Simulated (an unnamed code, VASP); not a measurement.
# TaP in two plane-wave programs

Aim: how closely do two programs agree when they are given the same cell, functional and k mesh?

Program: the unnamed code. Level of theory: plane waves, with VASP 6.6.1 beside it; zone-centre phonons at LDA. Results are calculated unless marked as measured.

## Step 1: Starting point

Symmetry: I4_1md, No. 109, tetragonal system. Conventional cell: a = 3.294 Å, b = 3.294 Å, c = 11.223 Å, α = 90.00°, β = 90.00°, γ = 90.00°. Nearest to Ta lie 6 P at 2.50 to 2.51 Å. Nearest to P lie 6 Ta at 2.50 to 2.51 Å. Farther neighbours are not listed.

As a file:

```cif
data_structure
_symmetry_space_group_name_H-M 'P 1'
_symmetry_Int_Tables_number 1
_cell_length_a 6.0757
_cell_length_b 6.0757
_cell_length_c 6.0757
_cell_angle_alpha 148.545
_cell_angle_beta 148.545
_cell_angle_gamma 45.081
_cell_volume 60.88
loop_
_atom_site_label
_atom_site_type_symbol
_atom_site_fract_x
_atom_site_fract_y
_atom_site_fract_z
_atom_site_occupancy
Ta1 Ta 0.74935 0.74935 0.00000 1
Ta2 Ta 0.49935 0.99935 0.50000 1
P3 P 0.16665 0.16665 0.00000 1
P4 P 0.91665 0.41665 0.50000 1
```

## Step 2: unnamed code: zone-centre phonons, LDA

The unnamed code runs on its default PAW (the set named soft_2) files.

Second derivatives magnify differences that forces hide, and they need a tight electronic threshold.

input.yaml

```yaml
crystal:
  lattice:
    - [-1.6468944674, 1.6468944674, 5.6115875703]
    - [1.6468944674, -1.6468944674, 5.6115875703]
    - [1.6468944674, 1.6468944674, -5.6115875703]
  atoms:
    - { symbol: Ta, position: [0.7493531206, 0.7493531206, 0.0] }
    - { symbol: Ta, position: [0.4993531206, 0.9993531206, 0.5] }
    - { symbol: P, position: [0.1666488694, 0.1666488694, 0.0] }
    - { symbol: P, position: [0.9166488694, 0.4166488694, 0.5] }
hamiltonian:
  xc: lda
  pseudopotentials: { kind: paw }
kpoints:
  mp_grid: { grid: [14, 14, 14] }
scf:
  occupations: { method: gaussian, width: 0.05 }
phonons:
  method: dfpt
  qpoints: [[0, 0, 0]]
```

Command:

```bash
$ dft run input.yaml --threads 4 --pin off --max-ram 9216MiB --backend cpu --events-out ev --progress --plain --runs-dir out
```

Numbers of over 12 decimals in the logs are rounded to 6 here.

What it wrote:

```text
zone centre: on kpoints.mp_grid the ground state, and the responses unless they are solved on pairs of k-points, stand on 428 of the mesh's 2744 k-points, reduced under 4 symmetry operations, with k and −k counted as one. Each operation leaves every solved displacement unchanged or reverses it
Engine: dft, aarch64-unknown-linux-gnu
Pseudopotentials: kind: paw
Pseudopotential: Ta, paw, valence charge 13, recommended cutoff 420 eV (normal), Ta.paw
Pseudopotential: P, paw, valence charge 5, recommended cutoff 420 eV (normal), P.paw
Functional definition: SPW92
  exchange = slater_x
  correlation = pw_c
Crystal: 4 atoms, lattice volume = 60.880 Å³
Basis set: ecut = 420 eV, 1207 PW (Γ), exchange–correlation on 96×96×96 points (8 copies of the dense FFT grid, shifted against one another)
Bands: 22, of which v1, the nominal top of the filled ones, is band 18 counted from 1 (17 counted from 0)
Symmetry: 8 space group operations
k-points: 428 of 2744 (irreducible under 4 space group operations, time reversal used)
Non-local potential: Ta, projectors of the file, l = 0: 3, l = 1: 2, l = 2: 2, l = 3: 1
Non-local potential: P, projectors of the file, l = 0: 2, l = 1: 2, l = 2: 2
PAW form: soft (Blöchl's): semilocal exchange-correlation on the pseudo side does not see the compensation charge
PAW frozen core: Ta, regenerated for the run's functional, and the local potential with it (the file was generated under x = pbe(κ = 0.804, μ = 0.219515), c = pbe(β = 0.066725))
PAW frozen core: P, regenerated for the run's functional, and the local potential with it (the file was generated under x = pbe(κ = 0.804, μ = 0.219515), c = pbe(β = 0.066725))
PAW one-centre angular grid: Ta, 590 points (default); XC on 64 Gauss nodes
PAW one-centre angular grid: P, 110 points (default); XC on 64 Gauss nodes
Initial density: superposition of atomic densities (neutral atoms: chi_scale 0, normalization atom), corrected by the library's trained network
Initial wavefunctions: pseudopotential atomic-orbital guess
Functional: x = slater, c = lda
SCF iter   1: F=—  HF=-20821.342016 eV  |F-HF|=—  |Δ(HF+E_count)|=         —  Δρ=8.42e-3  dr2=2.22e-2  ethr=1.77e-3  ⟨swp⟩=5.9  Hψ=48262  notcnv=0
preconditioner: auto → Kerker (q_TF=auto, 2.500 Å⁻¹)  [metal: Δε(μ)=0.045 eV  Ē_g=7.307 eV  σ=0.050 eV  W_gap=0.47  n_scr=12 (ndim 8)  ℏωp=21.3 eV  f_vac=0.000  D(μ)=0.39/eV (n_scr^D=0)]
SCF iter   2: F=—  HF=-20821.338997 eV  |F-HF|=—  |Δ(HF+E_count)|=   3.02e-3  Δρ=4.87e-3  dr2=7.95e-3  ethr=6.16e-5  ⟨swp⟩=1.1  Hψ=12869  notcnv=0
SCF iter   3: F=—  HF=-20821.337238 eV  |F-HF|=—  |Δ(HF+E_count)|=   1.76e-3  Δρ=5.10e-4  dr2=1.74e-4  ethr=2.21e-5  ⟨swp⟩=2.4  Hψ=13005  notcnv=0
SCF iter   4: F=—  HF=-20821.337181 eV  |F-HF|=—  |Δ(HF+E_count)|=   5.70e-5  Δρ=1.61e-4  dr2=1.27e-5  ethr=4.85e-7  ⟨swp⟩=2.5  Hψ=13609  notcnv=0
SCF iter   5: F=—  HF=-20821.337179 eV  |F-HF|=—  |Δ(HF+E_count)|=   2.21e-6  Δρ=2.38e-5  dr2=2.93e-7  ethr=3.53e-8  ⟨swp⟩=2.5  Hψ=13644  notcnv=0
SCF iter   6: F=—  HF=-20821.337164 eV  |F-HF|=—  |Δ(HF+E_count)|=   1.46e-5  Δρ=3.63e-6  dr2=7.14e-9  ethr=8.15e-10  ⟨swp⟩=2.1  Hψ=14723  notcnv=0
SCF iter   7: F=—  HF=-20821.337164 eV  |F-HF|=—  |Δ(HF+E_count)|=  1.78e-10  Δρ=5.94e-7  dr2=2.52e-10  ethr=1.98e-11  ⟨swp⟩=2.1  Hψ=13399  notcnv=0
SCF iter   8: F=-20821.337164 eV  HF=-20821.337164 eV  |F-HF|=1.46e-11  |Δ(HF+E_count)|=  2.55e-11  Δρ=1.01e-7  dr2=7.53e-12  ethr=1.00e-12  ⟨swp⟩=4.5  Hψ=47853  notcnv=0
SCF 1 converged in 8 iterations: F = -20821.337164 eV  dr2 = 7.53e-12
  greatest PAW one-centre occupation: 1.000 electrons in one spin orbital (limit 2), on the Ta atom at site 1 (counted from 0), in its partial waves of l = 0
DFPT response loops at Γ: preconditioner auto → Kerker (q_TF=auto, 2.500 Å⁻¹) (partly filled bands, converged f_vac=0.000); β = 1.00, the filter's whole step (`scf.mixing.beta` (0.50) is not read by the response loops under this deck's `scf.mixing.preconditioner`; to damp them name `kerker` or `kerker_dos`, under which they read `scf.mixing.beta`, and type it under 1.00, their step now; both keys bind the ground state too); Broyden in place of MSR1
SCF converged after 8 iterations
Free energy (F): -20821.337164 eV
Harris-Foulkes:  -20821.337164 eV  (|F-HF|=1.46e-11)
Internal energy: -20821.336659 eV  (E = F + TS)
E sigma→0 (E₀):  -20821.336912 eV
Entropy (-TS):   -0.000505 eV (-0.126 meV/atom)
Fermi energy:    16.329853 eV
--- Per-component energies (eV) ---
  E_band       = -196.916645
  E_kinetic    = 885.815542
  E_local      = -1383.043972  (includes V_loc(G=0)·N_el)
  E_nonlocal   = 111.592110
  E_hartree    = 490.656949
  E_xc         = -562.314756
  E_vxc        = -537.993608  (∫ρ·V_xc dr)
  E_paw        = -17379.182223  (= ΣΔE_a)
  E_vpaw       = -254.600892  (= ΣTr[D̂ρ^β])
  E_aug_tail   = 0.000311  (compensation charges beyond the density's cutoff)
  E_ewald      = -2985.613130
  E_core_change = 0.752509  (= ΣΔE_core)
  E_smearing   = -0.000505  (= −TS)
  E_closure    = 0.000000  (closes the sum)
  Σ components = -20821.337164   (vs F -20821.337164, Δ=0.00e0)
--- Band table (eV; the first three rows and the last of 428) ---
  k-point 0: bands = [... 14 lower, 13.7950, 14.3162, 14.7337, 14.7337, 17.3754, 18.3901, 19.0439, 19.6926]
  k-point 1: bands = [... 14 lower, 13.7104, 14.1654, 14.7484, 14.9310, 17.0993, 17.9400, 19.2198, 19.2891]
  k-point 2: bands = [... 14 lower, 13.3029, 14.3676, 15.1485, 15.2862, 16.6997, 17.0431, 18.8957, 19.6704]
  k-point 427: bands = [... 14 lower, 13.2872, 13.2872, 15.5305, 15.5305, 17.8417, 17.8417, 19.2552, 19.2552]
--- Phonons (Γ-DFPT): 6 representative perturbations + reference, on 428 of 2744 k-points (Σ response iterations 18) ---
  k mesh reduced under 4 symmetry operations, with k and −k counted as one. Each operation leaves every solved displacement unchanged or reverses it
  ASR residual: 3.516e-5 → 0.000e0 eV/Å²; symmetrization residual: 3.195e-6 eV/Å²
  ASR residual per site (eV/Å²): 3.52e-5 3.52e-5 3.39e-5 3.39e-5
  Γ frequencies (cm⁻¹): 0.00 0.00 0.00 145.12 145.12 191.10 335.50 335.50 374.47 375.92 375.92 414.01
  non-analytic LO–TO correction: not included (Born effective charges unavailable; polar crystals: no LO–TO splitting at Γ)
--- Phonons (arbitrary-q DFPT): 1 explicit q-point ---
  q = [0, 0, 0] (of the zone-centre solve; hermiticity 3.36e-7, symmetrization 1.40e-14): -0.00 -0.00 0.00 145.12 145.12 191.10 335.50 335.50 374.47 375.92 375.92 414.01
  sum rule: each row above includes the acoustic sum rule's correction from the zone centre's row sums; it moved no ω² by more than (0.55 cm⁻¹)²
```

It took 3.4 min on 4 threads of Arm Neoverse V1, shared host; peak memory 2 GiB; 13 min of CPU time.

The column dr2 measures how far the density is from self-consistency, as an energy; F and HF (Harris–Foulkes) agree once it is small.

[end of part 1 of 3]

[Lines on the potential files, build, host, timing and source positions are cut from VASP's logs without a mark.]

[Logs are printed without paths, hosts, clocks, repeated set-up lines and the standing remarks that a program may print on its own settings, such as how far it seeks lower states.]

[Hosts, paths, dates, database ids (printed as entryN), source tags and the programs' standing remarks are cut or masked in the printed files.]
